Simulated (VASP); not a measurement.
# YIr2 (Fd-3m) in VASP: notebook

The runs below take YIr2 through single point, with PBEsol.

Program: VASP 6.6.1. These are calculated values, not measurements. Logs are shortened: lines on timing, memory, paths and dates and some standing lists are left out, and cuts for length are marked.

## Step 1: The cell of the first run

Symmetry: Fd-3m, No. 227, cubic system. Conventional cell: a = 7.345 Å, b = 7.345 Å, c = 7.345 Å, α = 90.00°, β = 90.00°, γ = 90.00°. Y (site symmetry -43m) has 12 Ir at 3.04 Å and 4 Y at 3.18 Å within 4.0 Å. Ir (site symmetry -3m) has 6 Ir at 2.60 Å and 6 Y at 3.04 Å within 3.4 Å.

## Step 2: Single point, PBEsol

INCAR

```
SYSTEM = YIr2
PREC = Accurate ; ENCUT = 520
EDIFF = 1E-6 ; ISMEAR = 0
SIGMA = 0.1 ; LREAL = .FALSE.
LASPH = .TRUE. ; NELM = 80
ALGO = Fast ; ISIF = 2
LWAVE = .FALSE. ; LCHARG = .FALSE.
GGA = PS ; NBANDS = 38
```

KPOINTS

```
regular mesh
0
G
  8 8 8
  0 0 0
```

POSCAR

```
YIr2
1.0
    0.0000000000      3.6723634487      3.6723634487
    3.6723634487      0.0000000000      3.6723634487
    3.6723634487      3.6723634487      0.0000000000
Y Ir
2 4
Direct
    0.5000000000      0.5000000000      0.5000000000
    0.7500000000      0.7500000000      0.7500000000
    0.1250000000      0.1250000000      0.1250000000
    0.6250000000      0.1250000000      0.1250000000
    0.1250000000      0.1250000000      0.6250000000
    0.1250000000      0.6250000000      0.1250000000
```

Potentials or basis: VASP PAW PBE potentials, release 64 (Y_sv, Ir).

Command:

```sh
> cat potpaw_PBE.64/Y_sv/POTCAR potpaw_PBE.64/Ir/POTCAR > POTCAR
> mpirun -np 1 vasp_std > vasp.out
```

OUTCAR:

```text
SYSTEM = YIr2
   PREC = Accurate
   ENCUT = 520
   EDIFF = 1E-6
   ISMEAR = 0
   LREAL = .FALSE.
   LASPH = .TRUE.
   NELM = 80
   ISIF = 2
   GGA = PS

 ion  position               nearest neighbor table
   1  0.500  0.500  0.500-   3 3.04   5 3.04   6 3.04   3 3.04   4 3.04   5 3.04   3 3.04   4 3.04
                             6 3.04   4 3.04   5 3.04   6 3.04   2 3.18   2 3.18   2 3.18   2 3.18
   2  0.750  0.750  0.750-   4 3.04   5 3.04   6 3.04   3 3.04   4 3.04   6 3.04   3 3.04   4 3.04
                             5 3.04   3 3.04   5 3.04   6 3.04   1 3.18   1 3.18   1 3.18   1 3.18
   3  0.125  0.125  0.125-   4 2.60   5 2.60   6 2.60   5 2.60   6 2.60   4 2.60   1 3.04   2 3.04
                             1 3.04   2 3.04   1 3.04   2 3.04
   4  0.625  0.125  0.125-   3 2.60   5 2.60   6 2.60   3 2.60   5 2.60   6 2.60   2 3.04   1 3.04
                             1 3.04   2 3.04   2 3.04   1 3.04
   5  0.125  0.125  0.625-   3 2.60   3 2.60   4 2.60   6 2.60   6 2.60   4 2.60   1 3.04   2 3.04
                             1 3.04   2 3.04   1 3.04   2 3.04
   6  0.125  0.625  0.125-   3 2.60   5 2.60   3 2.60   4 2.60   5 2.60   4 2.60   2 3.04   1 3.04
                             2 3.04   2 3.04   1 3.04   1 3.04

  LATTYP: Found a face centered cubic cell.
 ALAT       =     7.3447268974

  Lattice vectors:

 A1 = (   0.0000000000,   3.6723634487,   3.6723634487)
 A2 = (   3.6723634487,   0.0000000000,   3.6723634487)
 A3 = (   3.6723634487,   3.6723634487,   0.0000000000)

Analysis of symmetry for initial positions (statically):
=====================================================================
 Subroutine PRICEL returns:
 Original cell was already a primitive cell.

 Routine SETGRP: Setting up the symmetry group for a
 face centered cubic supercell.

 Subroutine GETGRP returns: Found 48 space group operations
 (whereof 24 operations were pure point group operations)
 out of a pool of 48 trial point group operations.

The static configuration has the point symmetry T_d .
 The point group associated with its full space group is O_h .

Analysis of symmetry for dynamics (positions and initial velocities):
=====================================================================
 Subroutine PRICEL returns:
 Original cell was already a primitive cell.

 Routine SETGRP: Setting up the symmetry group for a
 face centered cubic supercell.

 Subroutine GETGRP returns: Found 48 space group operations
 (whereof 24 operations were pure point group operations)
 out of a pool of 48 trial point group operations.

The dynamic configuration has the point symmetry T_d .
 The point group associated with its full space group is O_h .

 Subroutine INISYM returns: Found 48 space group operations
 (whereof 24 operations are pure point group operations),
 and found     1 'primitive' translations

----------------------------------------------------------------------------------------

                                     Primitive cell

  volume of cell :      99.0528

  direct lattice vectors                    reciprocal lattice vectors
     0.000000000  3.672363449  3.672363449    -0.136152101  0.136152101  0.136152101
     3.672363449  0.000000000  3.672363449     0.136152101 -0.136152101  0.136152101
     3.672363449  3.672363449  0.000000000     0.136152101  0.136152101 -0.136152101

  length of vectors
     5.193506195  5.193506195  5.193506195     0.235822357  0.235822357  0.235822357

  position of ions in fractional coordinates (direct lattice)
     0.500000000  0.500000000  0.500000000
     0.750000000  0.750000000  0.750000000
     0.125000000  0.125000000  0.125000000
     0.625000000  0.125000000  0.125000000
     0.125000000  0.125000000  0.625000000
     0.125000000  0.625000000  0.125000000

  ion indices of the primitive-cell ions
   primitive index   ion index
                 1           1
                 2           2
                 3           3
                 4           4
                 5           5
                 6           6

----------------------------------------------------------------------------------------

 KPOINTS: regular mesh

Automatic generation of k-mesh.
 Grid dimensions read from file:
 generate k-points for:    8    8    8

 Generating k-lattice:

  Cartesian coordinates                     Fractional coordinates (reciprocal lattice)
    -0.017019013  0.017019013  0.017019013     0.125000000  0.000000000  0.000000000
     0.017019013 -0.017019013  0.017019013     0.000000000  0.125000000  0.000000000
     0.017019013  0.017019013 -0.017019013     0.000000000  0.000000000  0.125000000

  Length of vectors
     0.029477795  0.029477795  0.029477795

  Shift w.r.t. Gamma in fractional coordinates (k-lattice)
     0.000000000  0.000000000  0.000000000

 Subroutine IBZKPT returns following result:
 ===========================================

 Found     29 irreducible k-points:

 Following reciprocal coordinates:
            Coordinates               Weight
  0.000000  0.000000  0.000000      1.000000
  0.125000  0.000000  0.000000      8.000000
  0.250000  0.000000  0.000000      8.000000
  0.375000  0.000000  0.000000      8.000000
  0.500000  0.000000  0.000000      4.000000
  0.125000  0.125000  0.000000      6.000000
[... 16 lines left out ...]
  0.500000  0.250000  0.125000     48.000000
 -0.375000  0.250000  0.125000     24.000000
 [... further k-points ...]
   k-points           NKPTS =     29   k-points in BZ     NKDIM =     29   number of bands    NBANDS=     38
   number of dos      NEDOS =    301   number of ions     NIONS =      6
   total plane-waves  NPLWV =  64000
   dimension x,y,z NGX =    40 NGY =   40 NGZ =   40
   dimension x,y,z NGXF=    80 NGYF=   80 NGZF=   80
   ions per type =               2   4
   NGX,Y,Z   is equivalent  to a cutoff of  12.80, 12.80, 12.80 a.u.
   NGXF,Y,Z  is equivalent  to a cutoff of  25.61, 25.61, 25.61 a.u.
 SYSTEM =  YIr2
   PREC   = accura    normal or accurate (medium, high low for compatibility)
   ISTART =      0    job   : 0-new  1-cont  2-samecut
   ICHARG =      2    charge: 1-file 2-atom 10-const
   ISPIN  =      1    spin polarized calculation?
   LNONCOLLINEAR =      F non collinear calculations
   LSORBIT =      F    spin-orbit coupling
   LASPH  =      T    aspherical Exc in radial PAW
   ENCUT  =  520.0 eV  38.22 Ry    6.18 a.u.   9.66  9.66  9.66*2*pi/ulx,y,z
   NELM   =     80;   NELMIN=  2; NELMDL= -5     # of ELM steps
   EDIFF  = 0.1E-05   stopping-criterion for ELM
   LREAL  =      F    real-space projection
   EDIFFG = 0.1E-04   stopping-criterion for IOM
   NSW    =      0    number of steps for IOM
   IBRION =     -1    ionic relax: 0-MD 1-quasi-New 2-CG
   NFREE  =      0    steps in history (QN), initial steepest desc. (CG)
   ISIF   =      2    stress and relaxation
   ISYM   =      2    0-nonsym 1-usesym 2-fastsym
   POTIM  = 0.5000    time-step for ionic-motion
   TEBEG  =    0.0;   TEEND  =   0.0 temperature during run
   PSTRESS=    0.0 pullay stress
   NELECT =      58.0000    total number of electrons
   NUPDOWN=      -1.0000    fix difference up-down
   EMIN   =  10.00;   EMAX   =-10.00  energy-range for DOS
   EFERMI =   0.00;   METHOD = LEGACY
   ISMEAR =     0;   SIGMA  =   0.10  broadening in eV -4-tet -1-fermi 0-gaus
   EFERMI_NEDOS =   21; number of points for ismear=-14 and -15
   IALGO  =     68    algorithm
   IMIX   =      4    mixing-type and parameters
     AMIX     =   0.40;   BMIX     =  1.00
     AMIX_MAG =   1.60;   BMIX_MAG =  1.00
  volume/ion in A,a.u.               =      16.51       111.41
  Fermi-wavevector in a.u.,A,eV,Ry     =   1.369604  2.588177 25.522033  1.875816
  Thomas-Fermi vector in A             =   2.495465
   LORBIT       =      0    0 simple, 1 ext, 2 COOP (PROOUT), +10 PAW based schemes
   GGA     = PS    functional components
   LHFCALC =     F    Hartree Fock is set to
   AEXX    =    0.0000 exact exchange contribution
   IVDW    =     0    specifies the selected vdW correction
   LEPSILON=     F    determine dielectric tensor
   LRPA    =     F    only Hartree local field effects (RPA)
 non-spin polarized calculation
 RMM-DIIS sequential band-by-band and
 Gauss-broadening in eV      SIGMA  =   0.10
  energy-cutoff  :      520.00
  volume of cell :       99.05
 maximum number of plane-waves:      2698
   NGX = 19   NGY = 19   NGZ = 19

 number of electron      58.0000004 magnetization

 Free energy of the ion-electron system (eV)
  ---------------------------------------------------
  ext. energy  EPLUGINS =         0.00000000
  ---------------------------------------------------
  free energy    TOTEN  =       -57.45757033 eV

  energy without entropy =      -57.44424402  energy(sigma->0) =      -57.45090718

 E-fermi :   7.8984     XC(G=0): -12.9194

 val. band max:        7.8507366953   @ k =  -0.2500   0.2500   0.0000
 cond. band min:       7.9040013216   @ k =   0.2500   0.2500   0.0000
 fundamental gap:      0.0532646263
 Fermi energy:         7.8983857099

 k-point     1 :       0.0000    0.0000    0.0000
  band No.  band energies     occupation
      1     -34.0287      2.00000
      2     -33.8367      2.00000
      3     -14.3577      2.00000
      4     -14.3577      2.00000
      5     -14.3577      2.00000
      6     -13.8675      2.00000
[... 30 lines left out ...]
     37      10.9159      0.00000
     38      10.9159      0.00000

 k-point     2 :       0.1250    0.0000    0.0000
  band No.  band energies     occupation
      1     -34.0230      2.00000
      2     -33.8422      2.00000
      3     -14.3631      2.00000
      4     -14.3631      2.00000
      5     -14.3517      2.00000
      6     -13.8794      2.00000
[... 30 lines left out ...]
     37      10.8602      0.00000
     38      11.3938      0.00000

 k-point     3 :       0.2500    0.0000    0.0000
  band No.  band energies     occupation
      1     -34.0076      2.00000
      2     -33.8572      2.00000
      3     -14.3752      2.00000
      4     -14.3752      2.00000
      5     -14.3514      2.00000
      6     -13.8919      2.00000
[... 30 lines left out ...]
     37      11.0214      0.00000
[... 781 lines left out ...]
 k-point    23 :       0.5000    0.2500    0.1250
  band No.  band energies     occupation
      1     -33.9755      2.00000
      2     -33.8886      2.00000
      3     -14.4597      2.00000
      4     -14.4097      2.00000
      5     -14.2554      2.00000
      6     -13.9774      2.00000
[... 30 lines left out ...]
     37      11.1241      0.00000
     38      12.4837      0.00000

 k-point    24 :      -0.3750    0.2500    0.1250
  band No.  band energies     occupation
      1     -33.9649      2.00000
      2     -33.8990      2.00000
      3     -14.4735      2.00000
      4     -14.4155      2.00000
      5     -14.2497      2.00000
      6     -13.9803      2.00000
[... 30 lines left out ...]
     37      11.3919      0.00000
     38      11.8129      0.00000

 [... further k-points ...]
[... 5 lines left out ...]
  --------------------------------------------------------------------------------------
  -------------------------------------------------------------------------------------
  Total        9.4750205      9.4750205      9.4750205      0.0000000      0.0000000      0.0000000
  in kB      153.2582192    153.2582192    153.2582192      0.0000000      0.0000000      0.0000000
  external PRESSURE =     153.2582192 kB  Pullay stress =       0.0000000 kB

 VOLUME and BASIS-vectors are now :
 -----------------------------------------------------------------------------
  energy-cutoff  :      520.00
  volume of cell :       99.05
      direct lattice vectors                 reciprocal lattice vectors
     0.000000000  3.672363449  3.672363449    -0.136152101  0.136152101  0.136152101
     3.672363449  0.000000000  3.672363449     0.136152101 -0.136152101  0.136152101
     3.672363449  3.672363449  0.000000000     0.136152101  0.136152101 -0.136152101

 POSITION                                       TOTAL-FORCE (eV/Angst)
 -----------------------------------------------------------------------------------
      3.67236      3.67236      3.67236         0.000000      0.000000     -0.000000
      5.50855      5.50855      5.50855        -0.000000     -0.000000      0.000000
      0.91809      0.91809      0.91809        -0.000000      0.000000     -0.000000
      0.91809      2.75427      2.75427        -0.000000      0.000000     -0.000000
      2.75427      2.75427      0.91809        -0.000000      0.000000     -0.000000
      2.75427      0.91809      2.75427        -0.000000      0.000000     -0.000000
 -----------------------------------------------------------------------------------
    total drift:                               -0.000000     -0.000000      0.000000

  FREE ENERGIE OF THE ION-ELECTRON SYSTEM (eV)
  ---------------------------------------------------
  free  energy   TOTEN  =       -57.4575703297 eV

  energy  without entropy=      -57.4442440249  energy(sigma->0) =      -57.45090718
```

It took 1.8 min on 1 thread of Intel Xeon 6975P-C (Granite Rapids), shared host; peak memory 0.31 GiB.

What came out:

* Free energy: -57.4576 eV
* Pressure: 15.3 GPa
* Band gap on the k mesh: zero (bands 29 and 30 overlap by 0.63 eV)

Levels at points of the mesh, in eV from the Fermi level:
```
           k point  band 25  band 26  band 27  band 28  band 29  band 30  band 31  band 32  band 33  band 34
(0.00, 0.00, 0.00)    -0.66    -0.66    -0.66    -0.66     0.02     0.02     0.02     1.22     2.64     2.64
(0.50, 0.00, 0.00)    -0.86    -0.86    -0.82    -0.25    -0.25     1.07     1.07     1.21     1.76     1.76
(0.50, 0.50, 0.00)    -2.63    -2.63    -0.67    -0.67    -0.55    -0.55     0.68     0.68     2.71     2.71
```

Caveat: the cell stands under pressure; the PAW data sets were made with another functional, which shifts forces and pressure a little; spin-orbit coupling is left out, which moves the levels of the heavy elements.

## Step 3: Single point, PBEsol

This run uses another cell than the first one, of 16.94 Å³/atom.

INCAR

```
SYSTEM = YIr2
PREC     = Accurate       ! precision mode
ENCUT    = 520            ! plane-wave cutoff, eV
EDIFF    = 1E-7           ! SCF threshold, eV
ISMEAR   = 0              ! smearing method
SIGMA    = 0.1            ! smearing width, eV
LREAL    = .False.        ! projectors in reciprocal space
LASPH    = .True.         ! aspherical terms in the spheres
NELM     = 60             ! most SCF steps
ALGO     = Fast           ! electronic algorithm
ISIF     = 2              ! what is computed and relaxed
LWAVE    = .False.        ! write WAVECAR
LCHARG   = .False.        ! write CHGCAR
GGA      = PS             ! functional
NBANDS   = 38             ! bands
```

KPOINTS

```
regular mesh
0
Gamma
  8 8 8
  0 0 0
```

Edit POSCAR of step 2 so:

```diff
@@ -2,5 +2,5 @@
 1.0
-    0.0000000000      3.6723634487      3.6723634487
-    3.6723634487      0.0000000000      3.6723634487
-    3.6723634487      3.6723634487      0.0000000000
+    0.0000000000      3.7043936994      3.7043936994
+    3.7043936994      0.0000000000      3.7043936994
+    3.7043936994      3.7043936994      0.0000000000
 Y Ir
```

Potentials or basis: VASP PAW PBE potentials, release 64 (Y_sv, Ir).

Command:

```sh
> cat potpaw_PBE.64/Y_sv/POTCAR potpaw_PBE.64/Ir/POTCAR > POTCAR
> mpirun -np 1 vasp_std > vasp.out
```

OUTCAR:

```text
SYSTEM = YIr2
   PREC = Accurate
   ENCUT = 520
   EDIFF = 1E-7
   ISMEAR = 0
   LREAL = .False.
   LASPH = .True.
   NELM = 60
   ISIF = 2
   GGA = PS

 ion  position               nearest neighbor table
   1  0.500  0.500  0.500-   3 3.07   5 3.07   6 3.07   3 3.07   4 3.07   5 3.07   3 3.07   4 3.07
                             6 3.07   4 3.07   5 3.07   6 3.07   2 3.21   2 3.21   2 3.21   2 3.21
   2  0.750  0.750  0.750-   4 3.07   5 3.07   6 3.07   3 3.07   4 3.07   6 3.07   3 3.07   4 3.07
                             5 3.07   3 3.07   5 3.07   6 3.07   1 3.21   1 3.21   1 3.21   1 3.21
   3  0.125  0.125  0.125-   4 2.62   5 2.62   6 2.62   5 2.62   6 2.62   4 2.62   1 3.07   2 3.07
                             1 3.07   2 3.07   1 3.07   2 3.07
[... 1201 lines left out ...]
  in kB       82.5336825     82.5336825     82.5336825      0.0000000     -0.0000000     -0.0000000
  external PRESSURE =      82.5336825 kB  Pullay stress =       0.0000000 kB

 VOLUME and BASIS-vectors are now :
 -----------------------------------------------------------------------------
  energy-cutoff  :      520.00
  volume of cell :      101.67
      direct lattice vectors                 reciprocal lattice vectors
     0.000000000  3.704393699  3.704393699    -0.134974854  0.134974854  0.134974854
     3.704393699  0.000000000  3.704393699     0.134974854 -0.134974854  0.134974854
     3.704393699  3.704393699  0.000000000     0.134974854  0.134974854 -0.134974854

 POSITION                                       TOTAL-FORCE (eV/Angst)
 -----------------------------------------------------------------------------------
      3.70439      3.70439      3.70439         0.000000      0.000000      0.000000
      5.55659      5.55659      5.55659        -0.000000      0.000000     -0.000000
      0.92610      0.92610      0.92610         0.000000     -0.000000      0.000000
      0.92610      2.77830      2.77830         0.000000     -0.000000      0.000000
      2.77830      2.77830      0.92610         0.000000     -0.000000      0.000000
      2.77830      0.92610      2.77830         0.000000     -0.000000      0.000000
 -----------------------------------------------------------------------------------
    total drift:                               -0.000000     -0.000000      0.000000

  FREE ENERGIE OF THE ION-ELECTRON SYSTEM (eV)
  ---------------------------------------------------
  free  energy   TOTEN  =       -57.6493289722 eV

  energy  without entropy=      -57.6356683558  energy(sigma->0) =      -57.64249866
```

It took 2 min on 1 thread of Intel Xeon 6975P-C (Granite Rapids), shared host; peak memory 0.31 GiB.

What came out:

* Free energy: -57.6493 eV
* Pressure: 8.3 GPa
* Band gap on the k mesh: zero (bands 29 and 30 overlap by 0.60 eV)

Levels at points of the mesh, in eV from the Fermi level:
```csv
k point,band 25,band 26,band 27,band 28,band 29,band 30,band 31,band 32,band 33,band 34
"(0.00, 0.00, 0.00)",-0.64,-0.64,-0.64,-0.64,0.02,0.02,0.02,1.17,2.51,2.51
"(0.50, 0.00, 0.00)",-0.83,-0.83,-0.80,-0.25,-0.25,1.09,1.09,1.18,1.72,1.72
"(0.50, 0.50, 0.00)",-2.57,-2.57,-0.65,-0.65,-0.53,-0.53,0.66,0.66,2.65,2.65
```

Caveat: the cell stands under pressure; the PAW data sets were made with another functional, which shifts forces and pressure a little; spin-orbit coupling is left out, which moves the levels of the heavy elements.

(Part 1 of 2 ends here.)

The gap in the log of VASP goes by the Fermi energy; the results here count the filled bands.